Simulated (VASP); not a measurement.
Wanted: the native input for a VASP 6.6.1 run.

```
Task                   : single point
Functional             : PBEsol
Potentials or basis    : VASP PAW PBE potentials, release 64 (Ca_sv, Pb_d)
Cutoff                 : 520 eV
k mesh                 : 6 × 6 × 6
Occupations            : gaussian, width 0.1 eV
Spin                   : no spin polarisation
Dipole correction      : no
Further INCAR settings : ALGO = Fast; EDIFF = 1e-07; NBANDS = 26
```

The structure of CaPb2 lies in POSCAR:

```
CaPb2
1.0
    2.0797706561      1.2007561482      6.0704812651
   -2.0797706561      1.2007561482      6.0704812651
    0.0000000000     -2.4015122963      6.0704812651
Ca Pb
1 2
Direct
    0.0000000000      0.0000000000      0.0000000000
    0.7838250677      0.7838250677      0.7838250677
    0.2161749323      0.2161749323      0.2161749323
```

The cell comes from a database or a generator and needn't be the stable form of this composition.

The cell isn't the ideal one: Si replaced by Pb, lengths x 1.106, strained and moved within the space group.

One way to write it, as run:

INCAR

```
PREC     = Accurate       # precision mode
ENCUT    = 520            # plane-wave cutoff, eV
EDIFF    = 1E-7           # SCF threshold, eV
ISMEAR   = 0              # smearing method
SIGMA    = 0.1            # smearing width, eV
LREAL    = False          # projectors in reciprocal space
LASPH    = True           # aspherical terms in the spheres
NELM     = 100            # most SCF steps
ALGO     = Fast           # electronic algorithm
ISIF     = 2              # what is computed and relaxed
LWAVE    = False          # write WAVECAR
LCHARG   = False          # write CHGCAR
GGA      = PS             # functional
NBANDS   = 26             # bands
```

KPOINTS

```
Automatic mesh
0
Gamma
  6 6 6
```

Potentials or basis: VASP PAW PBE potentials, release 64 (Ca_sv, Pb_d).

Command:

```bash
$ cat potpaw_PBE.64/Ca_sv/POTCAR potpaw_PBE.64/Pb_d/POTCAR > POTCAR
$ mpirun -np 1 vasp_std > vasp.out
```

It gave:

```
Pressure               : 2.1 GPa
Largest force          : 0.152 eV/Å
Band gap on the k mesh : none (metal or under the smearing width)
```

Caveat: the PAW data sets were made with another functional, which shifts forces and pressure a little.

Wall time 2.8 min on 1 thread of Intel(R) Xeon(R) 6975P-C (Granite Rapids), on a shared host, peak memory 0.38 GiB.
